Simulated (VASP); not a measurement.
# H2O on the (1 1 1) face of CdS, part 2 of 6

Wanted: the adsorption energy and geometry of H2O on the (1 1 1) face of CdS. The molecule starts over a hollow site, flat. The start is a cell from a database of measured crystal structures.

VASP 6.6.1, plane waves and PAW; the level of theory is named at each step.

So far. Step 2 (Surface relaxation): The run ended after 8 ionic steps, 0.980 eV below its first step, once the forces on the free atoms met EDIFFG = -0.03.

The database entry behind the starting cell differs from later determinations by our own check (0.1 to 0.3 % short, probably kX units), so it need not match the best structure at ambient conditions.

## (3) Vacuum level and density of states

Level of this step: PBE; plane waves and PAW (S, Cd) (VASP).

A static run writes the electrostatic potential without exchange and correlation (LVHAR), which is flat in the vacuum and gives the level to count from. The dipole correction cancels the field that unlike faces would set up across the vacuum.

Input file INCAR:

```
SYSTEM = CdS
PREC = Normal
ENCUT = 400
EDIFF = 1E-06
NELM = 120
ISMEAR = 0
SIGMA = 0.05
LREAL = Auto
ALGO = Fast
GGA = PE
NBANDS = 109
LORBIT = 11
LWAVE = .FALSE.
LCHARG = .TRUE.
IDIPOL = 3
LDIPOL = .TRUE.
DIPOL = 0.5 0.5 0.466
LVHAR = .TRUE.
LVACPOTAV = .TRUE.
LELF = .TRUE.
NEDOS = 1500
```

Input file POSCAR:

```
CdS
1.0
    8.2307229330      0.0000000000      0.0000000000
   -4.1153614665      7.1280151515      0.0000000000
    0.0000000000      0.0000000000     22.2002232084
S Cd
8 8
Direct
    0.5000000000      0.0000000000      0.3680143200
    0.5000000000      0.5000000000      0.3680143200
    0.0000000000      0.0000000000      0.3680143200
    0.0000000000      0.5000000000      0.3680143200
    0.6666666700      0.8333333300      0.5380331469
    0.6666666700      0.3333333300      0.5380331469
    0.1666666700      0.8333333300      0.5380331469
    0.1666666700      0.3333333300      0.5380331469
    0.1666666700      0.8333333300      0.4058537900
    0.1666666700      0.3333333300      0.4058537900
    0.6666666700      0.8333333300      0.4058537900
    0.6666666700      0.3333333300      0.4058537900
    0.3333333300      0.6666666700      0.5503270777
    0.3333333300      0.1666666700      0.5503270777
    0.8333333300      0.6666666700      0.5503270777
    0.8333333300      0.1666666700      0.5503270777
```

Input file KPOINTS:

```
Automatic mesh
0
Gamma
2 2 1
0 0 0
```

The projector-augmented-wave data sets are S and Cd (PBE family, release 64).

Started as:

```bash
$ mpirun -np 4 vasp_std
```

Output:

```text
[banner, memory and clock lines left out]
running    4 mpi-ranks, on    1 nodes
 distrk:  each k-point on    4 cores,    1 groups
 distr:  one band on    1 cores,    4 groups

 POSCAR found type information on POSCAR S Cd
 POSCAR found :  2 types and      16 ions
 LDA part: xc-table for (Slater+PW92), standard interpolation
|                                                                             |
|           W    W    AA    RRRRR   N    N  II  N    N   GGGG   !!!           |
|           W    W   A  A   R    R  NN   N  II  NN   N  G    G  !!!           |
|           W    W  A    A  R    R  N N  N  II  N N  N  G       !!!           |
|           W WW W  AAAAAA  RRRRR   N  N N  II  N  N N  G  GGG   !            |
|           WW  WW  A    A  R   R   N   NN  II  N   NN  G    G                |
|           W    W  A    A  R    R  N    N  II  N    N   GGGG   !!!           |
|                                                                             |
|     The number of bands has been changed from the values supplied in        |
|     The orbitals not found in the WAVECAR file will be initialized with     |
|     random numbers, which is usually adequate. For correlated               |
|     calculations, however, you should redo the groundstate calculation.     |
|     I found NBANDS = 109. Now, NBANDS = 112.                                |
|                                                                             |

 POSCAR, INCAR and KPOINTS ok, starting setup
 FFT: planning ... GRIDC
 FFT: planning ... GRID_SOFT
 FFT: planning ... GRID
 WAVECAR not read
 entering main loop
       N       E                     dE             d eps       ncg     rms          rms(c)
DAV:   1     0.987986231649E+03    0.98799E+03   -0.47332E+04   448   0.808E+02
DAV:   2     0.537701062110E+02   -0.93422E+03   -0.87892E+03   552   0.233E+02
DAV:   3    -0.480639858812E+02   -0.10183E+03   -0.10038E+03   552   0.716E+01
DAV:   4    -0.512162294080E+02   -0.31522E+01   -0.31433E+01   520   0.125E+01
DAV:   5    -0.512787052151E+02   -0.62476E-01   -0.62448E-01   536   0.177E+00    0.234E+01
RMM:   6    -0.446506864394E+02    0.66280E+01   -0.10087E+01   516   0.688E+00    0.191E+01
RMM:   7    -0.444216095755E+02    0.22908E+00   -0.29948E+00   547   0.352E+00    0.795E+00
RMM:   8    -0.443218373231E+02    0.99772E-01   -0.58097E-01   516   0.164E+00    0.303E+00
RMM:   9    -0.441895381326E+02    0.13230E+00   -0.75825E-02   568   0.724E-01    0.177E+00
RMM:  10    -0.441860852019E+02    0.34529E-02   -0.14461E-02   556   0.333E-01    0.760E-01
RMM:  11    -0.441891442939E+02   -0.30591E-02   -0.52352E-03   577   0.196E-01    0.941E-01
RMM:  12    -0.441915600467E+02   -0.24158E-02   -0.32519E-03   556   0.137E-01    0.800E-01
RMM:  13    -0.441887874683E+02    0.27726E-02   -0.76951E-04   558   0.687E-02    0.161E-01
RMM:  14    -0.441892418185E+02   -0.45435E-03   -0.20553E-04   586   0.342E-02    0.113E-01
RMM:  15    -0.441900750026E+02   -0.83318E-03   -0.12569E-04   581   0.208E-02    0.141E-01
RMM:  16    -0.441901234544E+02   -0.48452E-04   -0.39995E-05   574   0.131E-02    0.225E-02
RMM:  17    -0.441903492433E+02   -0.22579E-03   -0.17855E-05   515   0.752E-03    0.156E-02
RMM:  18    -0.441905113131E+02   -0.16207E-03   -0.16415E-05   513   0.569E-03    0.821E-03
RMM:  19    -0.441905302492E+02   -0.18936E-04   -0.20305E-06   469   0.257E-03    0.907E-03
RMM:  20    -0.441905434374E+02   -0.13188E-04   -0.11101E-06   472   0.167E-03    0.346E-03
RMM:  21    -0.441905494313E+02   -0.59940E-05   -0.30962E-07   374   0.892E-04    0.299E-03
RMM:  22    -0.441905610050E+02   -0.11574E-04   -0.27428E-07   427   0.821E-04    0.456E-03
RMM:  23    -0.441905653025E+02   -0.42974E-05   -0.12127E-07   391   0.736E-04    0.149E-03
RMM:  24    -0.441905667278E+02   -0.14253E-05   -0.95851E-08   395   0.648E-04    0.570E-04
RMM:  25    -0.441905674498E+02   -0.72202E-06   -0.62797E-09   281   0.408E-04
|                                                                             |
|           W    W    AA    RRRRR   N    N  II  N    N   GGGG   !!!           |
|           W    W   A  A   R    R  NN   N  II  NN   N  G    G  !!!           |
|           W    W  A    A  R    R  N N  N  II  N N  N  G       !!!           |
|           W WW W  AAAAAA  RRRRR   N  N N  II  N  N N  G  GGG   !            |
|           WW  WW  A    A  R   R   N   NN  II  N   NN  G    G                |
|           W    W  A    A  R    R  N    N  II  N    N   GGGG   !!!           |
|                                                                             |
|     Did not find any points to average over, which means that no vacuum     |
|     field-free region was found. Please increase the size of  your cell     |
|     in the dimension of the dipole correction to obtain accurate            |
|     workfunction values.                                                    |
|                                                                             |

   1 F= -.44190567E+02 E0= -.44181141E+02  d E =-.188533E-01
```

Wall time 1.8 min (4 MPI ranks of AMD EPYC 7R43, shared host); peak memory 0.92 GiB; 7.1 min of CPU time.

From OUTCAR (step 3):

```text
The static configuration has the point symmetry C_3v.

 Found      2 irreducible k-points:

   k-points           NKPTS =      2   k-points in BZ     NKDIM =      2   number of bands    NBANDS=    112

   NELECT =     144.0000    total number of electrons

 dipolmoment           0.000000      0.000000     -1.109173 electrons x Angstroem

 E-fermi :  -2.6524

 k-point     1 :       0.0000    0.0000    0.0000
  band No.  band energies     occupation
    ...
     69      -3.5306      2.00000
     70      -3.5306      2.00000
     71      -2.6731      1.44273
     72      -2.6731      1.44260
     73      -2.6575      1.11468
     74      -0.9744      0.00000
     75      -0.9744      0.00000
     76      -0.9744      0.00000
     77      -0.4392      0.00000
     78      -0.4211      0.00000
    ...

 k-point     2 :       0.5000    0.0000    0.0000
  band No.  band energies     occupation
    ...
     68      -3.6848      2.00000
     69      -3.4178      2.00000
     70      -3.4178      2.00000
     71      -3.2082      2.00000
     72      -3.2082      2.00000
     73      -1.3534      0.00000
     74      -1.3534      0.00000
     75      -0.6134      0.00000
     76      -0.6134      0.00000
     77       0.0717      0.00000
    ...

  Total       12.2219352     12.2219352     -2.5800184      0.0000000      0.0000000     -0.0000000
  in kB       15.0344180     15.0344180     -3.1737262      0.0000000      0.0000000     -0.0000000
  external PRESSURE =       8.9650366 kB  Pullay stress =       0.0000000 kB

 POSITION                                       TOTAL-FORCE (eV/Angst)
 -----------------------------------------------------------------------------------
      4.11536      0.00000      8.17000         0.000000      0.000000      0.644734
      2.05768      3.56401      8.17000         0.000000      0.000000      0.644734
      0.00000      0.00000      8.17000         0.000000      0.000000      0.644734
     -2.05768      3.56401      8.17000         0.000000      0.000000      0.644734
      2.05768      5.94001     11.94446         0.000000     -0.000000     -0.002067
      4.11536      2.37601     11.94446         0.000000     -0.000000     -0.002067
     -2.05768      5.94001     11.94446        -0.000000     -0.000000     -0.002067
      0.00000      2.37601     11.94446         0.000000     -0.000000     -0.002067
     -2.05768      5.94001      9.01004         0.000000      0.000000     -0.645213
      0.00000      2.37601      9.01004         0.000000      0.000000     -0.645213
      2.05768      5.94001      9.01004         0.000000      0.000000     -0.645213
      4.11536      2.37601      9.01004         0.000000      0.000000     -0.645213
     -0.00000      4.75201     12.21738        -0.000000     -0.000000      0.002546
      2.05768      1.18800     12.21738        -0.000000     -0.000000      0.002546
      4.11536      4.75201     12.21738        -0.000000     -0.000000      0.002546
      6.17304      1.18800     12.21738        -0.000000      0.000000      0.002546
 -----------------------------------------------------------------------------------
    total drift:                               -0.000031      0.000026     -0.043562

  FREE ENERGIE OF THE ION-ELECTRON SYSTEM (eV)
  ---------------------------------------------------
  free  energy   TOTEN  =       -44.1905674498 eV

  energy  without entropy=      -44.1717141349  energy(sigma->0) =      -44.18114079

 vacuum level on the upper side and lower side of the slab         0.417         3.839

 total charge
# of ion       s       p       d       tot
------------------------------------------
    1        1.343   2.327   0.000   3.671
    2        1.343   2.327   0.000   3.671
    3        1.343   2.327   0.000   3.671
    4        1.343   2.327   0.000   3.671
    5        1.331   2.414   0.000   3.746
    6        1.331   2.414   0.000   3.746
    7        1.331   2.414   0.000   3.746
    8        1.331   2.414   0.000   3.746
    9        0.444   0.293   9.546  10.283
   10        0.444   0.293   9.546  10.283
   11        0.444   0.293   9.546  10.283
   12        0.444   0.293   9.546  10.283
   13        0.484   0.339   9.550  10.373
   14        0.484   0.339   9.550  10.373
   15        0.484   0.339   9.550  10.373
   16        0.484   0.339   9.550  10.373
--------------------------------------------------
tot         14.410  21.494  76.384 112.288

[... 6 parts as in an earlier step ...]

[... 2 further parts left out ...]
```

Numbers from this step:

- electronic cycles: 25
- Fermi energy: -2.652 eV
- DOS at the Fermi level: 15.98 states/eV/cell
- vacuum levels: 0.417, 3.839 eV
- work functions of the upper and lower face: 3.069, 6.491 eV

The density of states has structure finer than the step of the table below, so its rows give means over 0.5 eV, whole bins alone (the curve runs from -12.0 to 7.92 eV). Peaks (eV: height): total -9.38: 85.6, -7.61: 93.3, -7.41: 98.1, 4.72: 58.9; S s -11.49: 16.9, -11.36: 25.7; S p -4.41: 12.0, -2.91: 12.1, -2.57: 11.7, -1.00: 14.6; Cd s -5.63: 5.68, -3.73: 4.89, 3.22: 6.63, 3.76: 4.83; Cd p 2.06: 3.17, 4.72: 3.85, 5.67: 3.17, 7.37: 6.06.

Means over bins of 0.068 eV. Density of states against energy, zero at the Fermi level; means over each step; values in states/eV/cell:

```tsv
energy (eV)	total	S s	S p	Cd s	Cd p	Cd d
-11.5	15.7	9.37	0.0364	0.256	0.184	1.07
-11.0	0.232	0.139	5.0e-4	0.00126	0.00337	0.0196
-10.5	0	0	0	0	0	0
-10.0	16.2	0.00599	0.769	0.0614	0.0290	13.9
-9.5	47.5	0.00944	0.623	0.0581	0.0278	43.9
-9.0	16.2	0.712	0.0649	0.104	0.0577	14.0
-8.5	0.175	0.00966	9.9e-4	0.00102	8.5e-4	0.148
-8.0	0.945	3.8e-5	0.0285	1.3e-4	8.0e-4	0.839
-7.5	66.7	0.171	0.774	0.0885	0.0322	61.2
-7.0	12.4	0.596	0.103	0.0708	0.0312	10.7
-6.5	0	0	0	0	0	0
-6.0	3.36	0.0151	0.848	0.715	0.0573	0.332
-5.5	5.64	0.0672	1.46	1.26	0.0790	0.512
-5.0	0	0	0	0	0	0
-4.5	12.7	0.217	4.13	1.07	0.863	0.949
-4.0	11.2	0.147	3.45	1.23	0.285	0.479
-3.5	7.09	0.0515	2.52	0.657	0.353	0.348
-3.0	7.01	0.00143	3.08	0.0183	0.588	0.660
-2.5	8.04	0.0194	3.31	0.299	0.280	0.427
-2.0	11.4	0.189	4.19	0.744	0.594	0.791
-1.5	3.57	0.0658	1.22	0.134	0.229	0.124
-1.0	15.6	0.104	6.67	0.146	0.598	0.548
-0.5	8.44	0.0164	3.90	0.0135	0.434	0.497
0.0	3.00	0.124	1.15	0.239	0.0845	0.200
0.5	0	0	0	0	0	0
1.0	1.09	0.0786	0.178	0.152	0.0433	0.0273
1.5	7.54	0.461	1.06	1.14	0.367	0.213
2.0	9.02	0.186	0.761	0.727	1.06	0.169
2.5	6.39	0.146	0.478	0.281	0.564	0.0726
3.0	10.5	0.340	1.79	1.25	0.681	0.185
3.5	8.86	0.186	1.48	1.63	0.354	0.134
4.0	10.7	0.0208	0.980	1.11	0.478	0.136
4.5	11.7	0.133	1.09	0.541	0.815	0.417
5.0	15.4	0.0981	0.813	0.466	1.15	0.291
5.5	17.9	0.351	0.729	0.152	1.38	0.508
6.0	7.76	0.0583	0.310	0.171	0.449	0.119
6.5	16.1	0.283	1.11	0.565	0.945	0.240
7.0	8.42	0.0303	0.195	0.0229	0.742	0.145
7.5	15.5	0.0468	0.873	0.145	1.83	0.456
```

Zero at the Fermi level. The planar average of the electrostatic potential by height:

height (Å), planar average of the electrostatic potential (eV) and a bar from the least value:
```
        0        6.5 ##############################
        1        6.5 ##############################
        2        6.5 ##############################
        3        6.5 ##############################
        4        6.5 ##############################
        5        6.5 ##############################
        6        6.4 ##############################
        7        5.6 #############################
        8       -6.5 ##########
        9       -1.9 #################
       10        2.2 #######################
       11        1.2 ######################
       12      -12.6 
       13       -0.7 ###################
       14        2.8 ########################
       15        3.0 #########################
       16        3.1 #########################
       17        3.1 #########################
       18        3.1 #########################
       19        3.1 #########################
       20        3.1 #########################
       21        3.1 #########################
       22        6.5 ##############################
```

Density of states in the PAW spheres, an atom over height of the layer and energy from the Fermi level.

Ten even steps from '0' (0.00 states/eV) to '9' (1.66 states/eV), each cell a mean:
```
0000
0000
2000
1000
9200
9100
9200
0000
3100
4100
4331
0010
2140
0072
0010
0000
1241
2471
0010
0084
0022
0000
```
Columns: height of the layer (Å) from 8.2 to 12.2 (not evenly spaced); rows upwards: energy from the Fermi level (eV) from -4.9 to 0.5.

Force by atom:

```tsv
atom	x (eV/Å)	y (eV/Å)	z (eV/Å)	size
S1	0.000	0.000	0.645	0.645
S2	0.000	0.000	0.645	0.645
S3	0.000	0.000	0.645	0.645
S4	0.000	0.000	0.645	0.645
S5	0.000	0.000	-0.002	0.002
S6	0.000	0.000	-0.002	0.002
S7	0.000	0.000	-0.002	0.002
S8	0.000	0.000	-0.002	0.002
Cd9	0.000	0.000	-0.645	0.645
Cd10	0.000	0.000	-0.645	0.645
Cd11	0.000	0.000	-0.645	0.645
Cd12	0.000	0.000	-0.645	0.645
Cd13	0.000	0.000	0.003	0.003
Cd14	0.000	0.000	0.003	0.003
Cd15	0.000	0.000	0.003	0.003
Cd16	0.000	0.000	0.003	0.003
```

ELF in the ca plane at fractional y = 0.333, with atoms of S and Cd within 0.2 Å of it. It is the smooth field of the valence electrons, not physical close to the nuclei.

Ten even steps from '0' (0.00) to '9' (0.88), each cell a mean:
```
00000000020135666542100012222110000000000000
00000000012246777653100011222110000000000000
00000000011135676542100012222110001000000000
00000000001123444322100134443211011000000000
00000000000001122222211478887531100000000000
00000000000000112212212799899863102000000000
00000000000000122000212897479974211100000000
00000000000000122000212897479974211000000000
00000000000000122111212799899863102000000000
00000000000001122222211588887642101000000000
00000000001013443322100245544221000000000000
00000000020135666542100012222110000000000000
00000000012246777653100011222110000000000000
00000000011135676542100012222110001000000000
00000000001123444322100134443211011000000000
00000000000001122222211478887531100000000000
00000000000000112212212799899863102000000000
00000000000000122000212897479974211100000000
00000000000000122000212897479974211000000000
00000000000000122111212799899863102000000000
00000000000001122222211588887642101000000000
00000000001013443322100245544221000000000000
```
Columns run along c (16.0 Å, from fractional 0.11 to 0.83 of the cell), rows up along a (8.2 Å). Atoms in or near the plane, at fractional coordinates: S at (0.54, 0.67), S at (0.54, 0.17), Cd at (0.41, 0.17), Cd at (0.41, 0.67).

Valence density in the ca plane at fractional y = 0.333, with atoms of S and Cd within 0.2 Å of it. It is the smooth field of the valence electrons, not physical close to the nuclei.

Ten steps, logarithmic in the rise over the least value, from '0' (0.0 e/Å³) to '9' (7.7 e/Å³), each cell a mean:
```
00000000012222210001122221000000000000000000
00000000012332110000122221000000000000000000
00000000012222210001122221000000000000000000
00000000011222221001233321000000000000000000
00000000001234432112344431000000000000000000
00000000001367864223555542100000000000000000
00000000002479985224544542100000000000000000
00000000002489985224543553100000000000000000
00000000001368874223555542100000000000000000
00000000001245542112445431000000000000000000
00000000011223221011233321000000000000000000
00000000012222210001122221000000000000000000
00000000012332110000122221000000000000000000
00000000012222210001122221000000000000000000
00000000011222221001233321000000000000000000
00000000001234432112344431000000000000000000
00000000001367864223555542100000000000000000
00000000002479985224544542100000000000000000
00000000002489985224543553100000000000000000
00000000001368874223555542100000000000000000
00000000001245542112445431000000000000000000
00000000011223221011233321000000000000000000
```
Columns run along c (16.0 Å, from fractional 0.18 to 0.90 of the cell), rows up along a (8.2 Å). Atoms in or near the plane, at fractional coordinates: S at (0.54, 0.67), S at (0.54, 0.17), Cd at (0.41, 0.17), Cd at (0.41, 0.67).

Electrostatic potential energy in the ca plane at fractional y = 0.333, with atoms of S and Cd within 0.2 Å of it. With pseudopotentials it is smooth inside the atoms' cores, unlike the true potential.

Values in eV, 12 rows by 16 columns, each cell a mean:
```
  4   4   4   2   0   1   1  -2  -5  -1   0   0   0   0   0   0
  4   4   4   2   0   1   1  -2  -4  -1   0   0   0   0   0   0
  4   4   4   2  -6  -8  -1  -7  -9   0   1   0   0   0   0   0
  4   4   3   1 -13 -15  -4 -19 -21  -1   1   0   0   0   0   0
  4   4   3   1 -12 -14  -4 -17 -19  -1   1   0   0   0   0   0
  4   4   4   2  -3  -5   0  -4  -5   0   0   0   0   0   0   0
  4   4   4   2   0   1   1  -2  -5  -1   0   0   0   0   0   0
  4   4   4   2   0   1   1  -2  -4  -1   0   0   0   0   0   0
  4   4   4   2  -6  -8  -1  -7  -9   0   1   0   0   0   0   0
  4   4   3   1 -13 -15  -4 -19 -21  -1   1   0   0   0   0   0
  4   4   3   1 -12 -14  -4 -17 -19  -1   1   0   0   0   0   0
  4   4   4   2  -3  -5   0  -4  -5   0   0   0   0   0   0   0
```
Columns run along c (16.0 Å, from fractional 0.18 to 0.90 of the cell; values clipped at the 3rd and 97th percentile), rows up along a (8.2 Å). Atoms in or near the plane, at fractional coordinates: S at (0.54, 0.67), S at (0.54, 0.17), Cd at (0.41, 0.17), Cd at (0.41, 0.67).

The map of layer states is cut here 0.5 eV above the Fermi level, so it leaves out the states above that, and it starts at -5 eV, leaving out a taller peak below that would set the scale.

The vacuum level lies 3.07 eV above the Fermi level at the upper face; the two faces differ by 3.42 eV, the step that the slab's dipole of -1.109 e·Å makes.

VASP counts the dipole in electrons times Å, so a positive number points the physical dipole along −c.

The program found no field-free point at its default tolerance, but its printed level agrees with the flat part of the planar average.

On this mesh the fine structure of the density of states is sampling noise, and high empty states may be cut by the number of bands.

(Part 2 of 6 ends here.)

[Lines on the potential files, build, host, timing and source positions are cut from VASP's logs without a mark.]

[Logs are printed without paths, hosts, clocks, repeated set-up lines and the standing remarks that a program may print on its own settings, such as how far it seeks lower states.]

[Hosts, paths, dates, database ids (printed as entryN), source tags and the programs' standing remarks are cut or masked in the printed files.]

[Runs that stopped without an error message from VASP are left out.]

[In band tables of VASP the shares of atoms and orbitals are scaled to a sum of 1 inside the atoms' spheres.]
